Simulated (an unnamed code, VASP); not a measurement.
# Mg2BiCl: VASP beside the unnamed code

One calculation is typed for both programs; each brings its own data sets and cutoff. How far apart do they land? The cell is invented: As first built, before any earlier steps moved the atoms: it takes the Mg2NCl structure with some of its atoms replaced by other elements, volume scaled by an estimate. It may not be a known or stable phase. The cell comes out of the VASP series on this material, whose earlier steps may have relaxed, scaled or displaced it; both programs get it as it stands.

Main program and level: unnamed code; plane waves, with VASP 6.6.1 beside it; single point at revPBE with D4, band structure at revPBE with D4 and electric field gradients at revPBE with D4.

### Step 1. The starting structure

Symmetry: Cm, No. 8, monoclinic system. The conventional cell has a = 7.730 Å, b = 4.573 Å, c = 7.286 Å, α = 90.00°, β = 105.81°, γ = 90.00°. Bi has 6 Mg at 2.88 to 2.93 Å nearest. Nearest to Cl lie 2 Mg at 2.38 to 2.39 Å. Nearest to Mg lie 1 Cl at 2.38 Å. Nearest to Mg lie 1 Cl at 2.39 Å. As first built, before any earlier steps moved the atoms: sites of the Mg2NCl structure (space group 166) filled with other elements, volume scaled by an estimate. Farther neighbours and most contacts between anions are not listed.

Coordinates:

```cif
data_structure
_symmetry_space_group_name_H-M 'Cm'
_symmetry_Int_Tables_number 8
_cell_length_a 7.7301
_cell_length_b 4.5726
_cell_length_c 7.2863
_cell_angle_alpha 90.000
_cell_angle_beta 105.812
_cell_angle_gamma 90.000
_cell_volume 247.80
loop_
_atom_site_label
_atom_site_type_symbol
_atom_site_symmetry_multiplicity
_atom_site_Wyckoff_symbol
_atom_site_fract_x
_atom_site_fract_y
_atom_site_fract_z
_atom_site_occupancy
Bi1 Bi 2 a 0.51967 0.00000 0.49757 1
Cl1 Cl 2 a 0.92285 0.00000 0.00790 1
Mg1 Mg 2 a 0.90656 0.00000 0.67749 1
Mg2 Mg 2 a 0.13983 0.00000 0.31290 1
```

### Step 2. The unnamed code: single point, revPBE with D4

The unnamed code runs on its default PAW (the set named soft_2) files.

With cell and atoms fixed, the geometry can't cause a difference; cores, projectors, grids and the points listed under the comparison can.

Input file input.yaml:

```yaml
crystal:
  lattice:
    - [3.86503085, -2.28629036, 0.0]
    - [3.86503085, 2.28629036, 0.0]
    - [-1.98541629, 0.0, 7.01056852]
  atoms:
    - { symbol: Bi, position: [0.519673049, 0.519673049, 0.497570889] }
    - { symbol: Cl, position: [0.922848068, 0.922848068, 0.007898237] }
    - { symbol: Mg, position: [0.906557603, 0.906557603, 0.677492998] }
    - { symbol: Mg, position: [0.139832916, 0.139832916, 0.312895876] }
hamiltonian:
  xc: revpbe
  pseudopotentials: { kind: paw }
  dispersion: d4
kpoints:
  mp_grid: { grid: [6, 6, 3] }
scf:
  occupations: { method: gaussian, width: 0.05 }
  n_extra_bands: 5
output:
  forces: true
  stress: true
  eigenvalues: true
```

Command:

```bash
$ dft run input.yaml --threads 2 --pin off --max-ram 4608MiB --backend cpu --events-out ev --progress --plain --runs-dir out
```

Numbers of over 12 decimals in the logs are rounded to 6 here.

Output:

```text
scf.n_extra_bands = 5 over 21 filled bands (N_el = 42.0): the run solves 26 bands
Engine: dft, aarch64-unknown-linux-gnu
Pseudopotentials: kind: paw
Pseudopotential: Bi, paw, valence charge 15, recommended cutoff 420 eV (normal), Bi.paw
Pseudopotential: Cl, paw, valence charge 7, recommended cutoff 420 eV (normal), Cl.paw
Pseudopotential: Mg, paw, valence charge 10, recommended cutoff 420 eV (normal), Mg.paw
Functional definition: revPBE
  parameter kappa = 1.245
  parameter beta = 0.066725
  exchange = pbe_x(kappa = kappa, mu = beta*pi^2/3)
  correlation = pbe_c(beta = beta)
Crystal: 4 atoms, lattice volume = 123.899 Å³
Basis set: ecut = 420 eV, 2419 PW (Γ), exchange–correlation on 64×64×100 points (8 copies of the dense FFT grid, shifted against one another)
Bands: 26, of which v1, the nominal top of the filled ones, is band 21 counted from 1 (20 counted from 0)
Symmetry: 2 space group operations
Space group: Cm (ITA 8), of the structure as read, at distance tolerance 5.0e-5 Å
k-points: 34 of 108 (time reversal used)
Non-local potential: Bi, projectors of the file, l = 0: 2, l = 1: 2, l = 2: 2, l = 3: 2
Non-local potential: Cl, projectors of the file, l = 0: 2, l = 1: 2, l = 2: 2
Non-local potential: Mg, projectors of the file, l = 0: 3, l = 1: 2, l = 2: 1
PAW form: soft (Blöchl's): semilocal exchange-correlation on the pseudo side does not see the compensation charge
PAW frozen core: Bi, regenerated for the run's functional, and the local potential with it (the file was generated under x = pbe(κ = 0.804, μ = 0.219515), c = pbe(β = 0.066725))
PAW frozen core: Cl, regenerated for the run's functional, and the local potential with it (the file was generated under x = pbe(κ = 0.804, μ = 0.219515), c = pbe(β = 0.066725))
PAW frozen core: Mg, regenerated for the run's functional, and the local potential with it (the file was generated under x = pbe(κ = 0.804, μ = 0.219515), c = pbe(β = 0.066725))
PAW one-centre angular grid: Bi, 590 points (default); XC on 64 Gauss nodes
PAW one-centre angular grid: Cl, 110 points (default); XC on 64 Gauss nodes
PAW one-centre angular grid: Mg, 110 points (default); XC on 64 Gauss nodes
Initial density: superposition of atomic densities (neutral atoms: chi_scale 0, normalization atom), corrected by the library's trained network
Initial wavefunctions: pseudopotential atomic-orbital guess
Functional: x = revpbe(κ = 1.245, μ = 0.219515), c = pbe(β = 0.066725)
SCF iter   1: F=—  HF=-17345.718781 eV  |F-HF|=—  |Δ(HF+E_count)|=         —  Δρ=2.50e-3  dr2=1.09e-2  ethr=1.77e-3  ⟨swp⟩=7.2  Hψ=4391  notcnv=0
preconditioner: auto → Resta (q_TF=auto, 2.278 Å⁻¹)  ε∞=3.4  [insulator: Δε(μ)=0.818 eV  Ē_g=8.005 eV  σ=0.050 eV  W_gap=1.00  n_scr=28 (ndim 8)  ℏωp=12.5 eV  f_vac=0.144  D(μ)=0.00/eV (n_scr^D=0)  ε∞_Penn≈3.4]
SCF iter   2: F=—  HF=-17345.717470 eV  |F-HF|=—  |Δ(HF+E_count)|=   1.31e-3  Δρ=1.30e-3  dr2=4.37e-3  ethr=2.60e-5  ⟨swp⟩=2.2  Hψ=1733  notcnv=0  defer=2
SCF iter   3: F=—  HF=-17345.717630 eV  |F-HF|=—  |Δ(HF+E_count)|=   1.60e-4  Δρ=4.03e-4  dr2=4.81e-4  ethr=1.04e-5  ⟨swp⟩=2.0  Hψ=1120  notcnv=0  defer=2
SCF iter   4: F=—  HF=-17345.717692 eV  |F-HF|=—  |Δ(HF+E_count)|=   6.16e-5  Δρ=1.01e-4  dr2=2.60e-5  ethr=1.15e-6  ⟨swp⟩=2.9  Hψ=1480  notcnv=0  defer=2
SCF iter   5: F=—  HF=-17345.717712 eV  |F-HF|=—  |Δ(HF+E_count)|=   2.04e-5  Δρ=3.46e-5  dr2=3.03e-6  ethr=6.19e-8  ⟨swp⟩=2.0  Hψ=1122  notcnv=0  defer=2
SCF iter   6: F=—  HF=-17345.717717 eV  |F-HF|=—  |Δ(HF+E_count)|=   5.09e-6  Δρ=1.20e-5  dr2=3.90e-7  ethr=7.22e-9  ⟨swp⟩=2.1  Hψ=1501  notcnv=0  defer=3
SCF iter   7: F=-17345.717718 eV  HF=-17345.717718 eV  |F-HF|=2.81e-8  |Δ(HF+E_count)|=   6.35e-7  Δρ=3.22e-6  dr2=1.72e-8  ethr=2.38e-10  ⟨swp⟩=10.5  Hψ=4428  notcnv=0
SCF 1 converged in 7 iterations: F = -17345.717718 eV  dr2 = 1.72e-8
  greatest PAW one-centre occupation: 1.000 electrons in one spin orbital (limit 2), on the Mg atom at site 2 (counted from 0), in its partial waves of l = 0
SCF converged after 7 iterations
Free energy (F): -17345.717718 eV
Harris-Foulkes:  -17345.717718 eV  (|F-HF|=2.81e-8)
Internal energy: -17345.717718 eV  (E = F + TS)
E sigma→0 (E₀):  -17345.717718 eV
Fermi energy:    5.441126 eV
--- Per-component energies (eV) ---
  E_band       = -924.554736
  E_kinetic    = 617.142563
  E_local      = -6047.157084  (includes V_loc(G=0)·N_el)
  E_nonlocal   = 775.858723
  E_hartree    = 2204.458034
  E_xc         = -316.148240
  E_vxc        = -340.214018  (∫ρ·V_xc dr)
  E_paw        = -11925.973741  (= ΣΔE_a)
  E_vpaw       = -339.098961  (= ΣTr[D̂ρ^β])
  E_aug_tail   = -0.000346  (compensation charges beyond the density's cutoff)
  E_ewald      = -2652.608040
  E_disp       = -1.262765  (pairwise vdW)
  E_core_change = -0.026822  (= ΣΔE_core)
  E_smearing   = -0.000000  (= −TS)
  E_closure    = -0.000000  (closes the sum)
  Σ components = -17345.717718   (vs F -17345.717718, Δ=0.00e0)
--- Forces (eV/Å), atoms counted from 1 ---
  atom   1  Bi     0.00325803    -0.00000000     0.00092089
  atom   2  Cl    -0.00687826    -0.00000000     0.00160238
  atom   3  Mg     0.00003290     0.00000000    -0.00379914
  atom   4  Mg     0.00361957    -0.00000000     0.00121712
  max |Σ_I F_I| component: 5.88e-5 eV/Å
--- Stress (GPa, compression-positive) ---
        0.268444       0.000000      -0.039922
        0.000000       0.092992      -0.000000
       -0.039922      -0.000000       0.233878
  P = ⅓ Tr σ = 0.1984 GPa (1.984 kbar)
--- Band table (eV; the first three rows and the last of 34) ---
  k-point 0: bands = [... 17 lower, 1.3898, 3.2938, 4.8846, 5.0346, 5.8372, 7.6955, 8.7719, 9.0199, ... 1 higher]
  k-point 1: bands = [... 17 lower, 1.3924, 2.5784, 4.8642, 5.0428, 6.3816, 8.3112, 8.8641, 8.9845, ... 1 higher]
  k-point 2: bands = [... 17 lower, 1.2928, 3.1380, 3.3764, 4.6365, 6.9179, 7.9639, 9.0204, 9.5891, ... 1 higher]
  k-point 33: bands = [... 17 lower, 1.0827, 1.2351, 3.6605, 3.8993, 6.2898, 7.0731, 9.6314, 9.8453, ... 1 higher]
```

Elapsed: 9.7 s, on 2 threads of Arm Neoverse N1, shared host; peak memory 0.37 GiB; 19 s of CPU time.

Reading the cycles: dr2 is the Hartree energy of the density residual (eV), the measure of convergence; HF is the Harris–Foulkes estimate of the energy, which meets the free energy F at convergence.

The run ends at a pressure of 0.20 GPa, with forces up to 0.0071 eV/Å.

### Step 3. VASP: single point, revPBE with D4

The same cell, functional, mesh and smearing now go to VASP, with its own data sets and cutoff.

Lines of VASP's logs that name or quote its potential files are left out.

Input file INCAR:

```
SYSTEM = Mg2BiCl
PREC = Accurate
ENCUT = 400
EDIFF = 1E-06
NELM = 100
ISMEAR = 0
SIGMA = 0.05
LREAL = .FALSE.
ALGO = Normal
GGA = RE
IVDW = 13
NBANDS = 19
LORBIT = 11
LWAVE = .FALSE.
LCHARG = .TRUE.
ISIF = 2
LELF = .TRUE.
LVHAR = .TRUE.
```

Input file POSCAR:

```
Mg2BiCl
1.0
    3.8650308500     -2.2862903600      0.0000000000
    3.8650308500      2.2862903600      0.0000000000
   -1.9854162900      0.0000000000      7.0105685200
Bi Cl Mg
1 1 2
Direct
    0.5196730490      0.5196730490      0.4975708890
    0.9228480680      0.9228480680      0.0078982370
    0.9065576030      0.9065576030      0.6774929980
    0.1398329160      0.1398329160      0.3128958760
```

Input file KPOINTS:

```
Automatic mesh
0
Gamma
6 6 3
0 0 0
```

Potentials, in the order of the species: Bi_d, Cl and Mg (PBE family, release 64).

Command:

```bash
$ mpirun -np 2 vasp_std
```

Output:

```text
[banner, memory and clock lines left out]
running    2 mpi-ranks, on    1 nodes
 distrk:  each k-point on    2 cores,    1 groups
 distr:  one band on    1 cores,    2 groups

 POSCAR found type information on POSCAR BiClMg
 POSCAR found :  3 types and       4 ions
|                                                                             |
|               ----> ADVICE to this user running VASP <----                  |
|                                                                             |
|     You enforced a specific xc type in the INCAR file but a different       |
|     [... a line on the potential file left out ...]
|     I HOPE YOU KNOW WHAT YOU ARE DOING!                                     |
|                                                                             |

 LDA part: xc-table for (Slater+PW92), standard interpolation
|                                                                             |
|           W    W    AA    RRRRR   N    N  II  N    N   GGGG   !!!           |
|           W    W   A  A   R    R  NN   N  II  NN   N  G    G  !!!           |
|           W    W  A    A  R    R  N N  N  II  N N  N  G       !!!           |
|           W WW W  AAAAAA  RRRRR   N  N N  II  N  N N  G  GGG   !            |
|           WW  WW  A    A  R   R   N   NN  II  N   NN  G    G                |
|           W    W  A    A  R    R  N    N  II  N    N   GGGG   !!!           |
|                                                                             |
|     The number of bands has been changed from the values supplied in        |
|     The orbitals not found in the WAVECAR file will be initialized with     |
|     random numbers, which is usually adequate. For correlated               |
|     calculations, however, you should redo the groundstate calculation.     |
|     I found NBANDS = 19. Now, NBANDS = 20.                                  |
|                                                                             |

 POSCAR, INCAR and KPOINTS ok, starting setup
 FFT: planning ... GRIDC
 FFT: planning ... GRID_SOFT
 FFT: planning ... GRID
 WAVECAR not read
 entering main loop
       N       E                     dE             d eps       ncg     rms          rms(c)
DAV:   1     0.176183940914E+03    0.17618E+03   -0.10251E+04  1360   0.946E+02
DAV:   2     0.494314369593E+01   -0.17124E+03   -0.16608E+03  1540   0.257E+02
DAV:   3    -0.109176474920E+02   -0.15861E+02   -0.15794E+02  1620   0.920E+01
DAV:   4    -0.113575279900E+02   -0.43988E+00   -0.43965E+00  1840   0.186E+01
DAV:   5    -0.113682398028E+02   -0.10712E-01   -0.10711E-01  1916   0.222E+00    0.395E+00
DAV:   6    -0.108970924542E+02    0.47115E+00   -0.74189E-01  1572   0.350E+00    0.268E+00
DAV:   7    -0.108221185921E+02    0.74974E-01   -0.32566E-01  1644   0.258E+00    0.128E+00
DAV:   8    -0.108310233920E+02   -0.89048E-02   -0.34092E-02  1816   0.170E+00    0.206E-01
DAV:   9    -0.108333074195E+02   -0.22840E-02   -0.56556E-03  1588   0.501E-01    0.750E-02
DAV:  10    -0.108336553299E+02   -0.34791E-03   -0.43206E-04  1852   0.124E-01    0.343E-02
DAV:  11    -0.108338037773E+02   -0.14845E-03   -0.24590E-04  1528   0.119E-01    0.184E-02
DAV:  12    -0.108338437055E+02   -0.39928E-04   -0.11812E-04  1516   0.508E-02    0.736E-03
DAV:  13    -0.108338460314E+02   -0.23259E-05   -0.85785E-06  1744   0.204E-02    0.212E-03
DAV:  14    -0.108338461980E+02   -0.16670E-06   -0.14095E-06  1276   0.804E-03
   1 F= -.12096099E+02 E0= -.12096099E+02  d E =-.654242E-14
```

Hardware: 2 MPI ranks of Intel Xeon 6975P-C (Granite Rapids), shared host.

OUTCAR, selected parts (step 3):

```text
ion  position               nearest neighbor table
   1  0.520  0.520  0.498-   4 2.88   3 2.89   3 2.89   3 2.92   4 2.93   4 2.93
   2  0.923  0.923  0.008-   3 2.38   4 2.39
   3  0.907  0.907  0.677-   2 2.38   1 2.89   1 2.89   1 2.92   4 3.59
   4  0.140  0.140  0.313-   2 2.39   1 2.88   1 2.93   1 2.93   3 3.59

  LATTYP: Found a base centered monoclinic cell.
 ALAT       =     7.7300617000
 B/A-ratio  =     0.5915322409
 C/A-ratio  =     0.9425907921
 COS(beta)  =    -0.2724867742

 Subroutine GETGRP returns: Found  2 space group operations
 (whereof  2 operations were pure point group operations)

The static configuration has the point symmetry C_1h.

 Found     34 irreducible k-points:

   k-points           NKPTS =     34   k-points in BZ     NKDIM =     34   number of bands    NBANDS=     20

   dimension x,y,z NGX =    30 NGY =   30 NGZ =   48
   dimension x,y,z NGXF=    60 NGYF=   60 NGZF=   96

   ENCUT  =  400.0 eV  29.40 Ry    5.42 a.u.   7.32  7.32 11.88*2*pi/ulx,y,z

   NELECT =      26.0000    total number of electrons

 k-points in reciprocal lattice and weights: Automatic mesh
   0.00000000  0.00000000  0.00000000       0.009
   0.16666667 -0.00000000  0.00000000       0.037
   0.33333333  0.00000000  0.00000000       0.037
   0.50000000  0.00000000  0.00000000       0.019
   0.16666667  0.16666667  0.00000000       0.019
   0.33333333  0.16666667  0.00000000       0.037
   0.50000000  0.16666667  0.00000000       0.037
  -0.33333333  0.16666667  0.00000000       0.037
  -0.16666667  0.16666667  0.00000000       0.019
[...]
-0.16666667 -0.33333333  0.33333333       0.037
  -0.16666667 -0.16666667  0.33333333       0.019

 average (electrostatic) potential at core
       1-107.2444       2 -93.6967       3 -39.9037       4 -40.0087

 E-fermi :   2.9768

 k-point     1 :       0.0000    0.0000    0.0000
  band No.  band energies     occupation
    ...
      9      -1.1331      2.00000
     10      -0.9323      2.00000
     11       0.9729      2.00000
     12       2.5685      2.00000
     13       2.7177      2.00000
     14       3.4999      0.00000
     15       5.3754      0.00000
     16       6.4489      0.00000
     17       6.6959      0.00000
     18       8.1494      0.00000
    ...

 k-point     2 :       0.1667   -0.0000    0.0000
  band No.  band energies     occupation
    ...
      9      -1.2297      2.00000
     10      -1.0294      2.00000
     11       0.8161      2.00000
     12       1.0552      2.00000
     13       2.3189      2.00000
     14       4.5864      0.00000
     15       5.6419      0.00000
     16       6.6966      0.00000
     17       7.2659      0.00000
     18       7.5892      0.00000
    ...

 k-point     3 :       0.3333    0.0000    0.0000
  band No.  band energies     occupation
    ...
      9      -1.4996      2.00000
     10      -1.1322      2.00000
     11      -0.8218      2.00000
     12       1.2096      2.00000
     13       1.7836      2.00000
     14       4.4565      0.00000
     15       5.8394      0.00000
     16       6.1380      0.00000
     17       7.5404      0.00000
     18       8.3252      0.00000
    ...

  DFT-D4 for vdW energy calculation

  Edisp (eV):   -1.26225

  Total       0.08766    -0.03527     0.01111     0.00000     0.00000    -0.04311
  in kB       1.13350    -0.45611     0.14366     0.00000     0.00000    -0.55748
  external pressure =        0.27 kB  Pullay stress =        0.00 kB

  energy-cutoff  :      400.00
  volume of cell :      123.90
      direct lattice vectors                 reciprocal lattice vectors
     3.865030850 -2.286290360  0.000000000     0.129365074 -0.218694882  0.036636618
     3.865030850  2.286290360  0.000000000     0.129365074  0.218694882  0.036636618
    -1.985416290  0.000000000  7.010568520     0.000000000  0.000000000  0.142641784

 POSITION                                       TOTAL-FORCE (eV/Angst)
 -----------------------------------------------------------------------------------
      3.02922      0.00000      3.48825         0.000168      0.000000     -0.000365
      7.11799      0.00000      0.05537         0.005534      0.000000      0.000112
      5.66264      0.00000      4.74961        -0.002087      0.000000     -0.003818
      0.45969      0.00000      2.19358        -0.003614      0.000000      0.004071
 -----------------------------------------------------------------------------------
    total drift:                                0.000229      0.000000     -0.000808

  FREE ENERGIE OF THE ION-ELECTRON SYSTEM (eV)
  ---------------------------------------------------
  free  energy   TOTEN  =       -12.0960993773 eV

  energy  without entropy=      -12.0960993773  energy(sigma->0) =      -12.09609938

 total charge
# of ion       s       p       d       tot
------------------------------------------
    1        1.421   1.803   9.868  13.091
    2        1.597   3.591   0.000   5.188
    3        0.170   0.119   0.025   0.314
    4        0.168   0.114   0.024   0.307
--------------------------------------------------
tot          3.355   5.627   9.918  18.900

[... 3 further parts left out ...]
```

The run ends at a pressure of 0.03 GPa, with forces up to 0.0055 eV/Å.

### Step 4. Differences

Known differences besides the PAW data sets themselves: the data sets hold 42 valence electrons in the unnamed code (default PAW (the set named soft_2) files) and 26 in VASP; the cutoff is 420 eV in the unnamed code and 400 eV in VASP; the unnamed code makes its cores anew for this functional, VASP keeps those of its PBE data sets; VASP leaves aspherical gradient terms in its spheres out (LASPH is not set), the unnamed code keeps them. Total energies have different zeros and are not compared.

Compared:

```csv
quantity,unnamed code,VASP,difference
pressure (GPa),0.20,0.03,+0.17
gap on the k mesh (eV),0.794,0.774,+0.020
```

At this near-relaxed geometry the largest component of a force difference is 12 meV/Å.

[end of part 1 of 2]

[Lines on the potential files, build, host, timing and source positions are cut from VASP's logs without a mark.]

[Logs are printed without paths, hosts, clocks, repeated set-up lines and the standing remarks that a program may print on its own settings, such as how far it seeks lower states.]

[Hosts, paths, dates, database ids (printed as entryN), source tags and the programs' standing remarks are cut or masked in the printed files.]
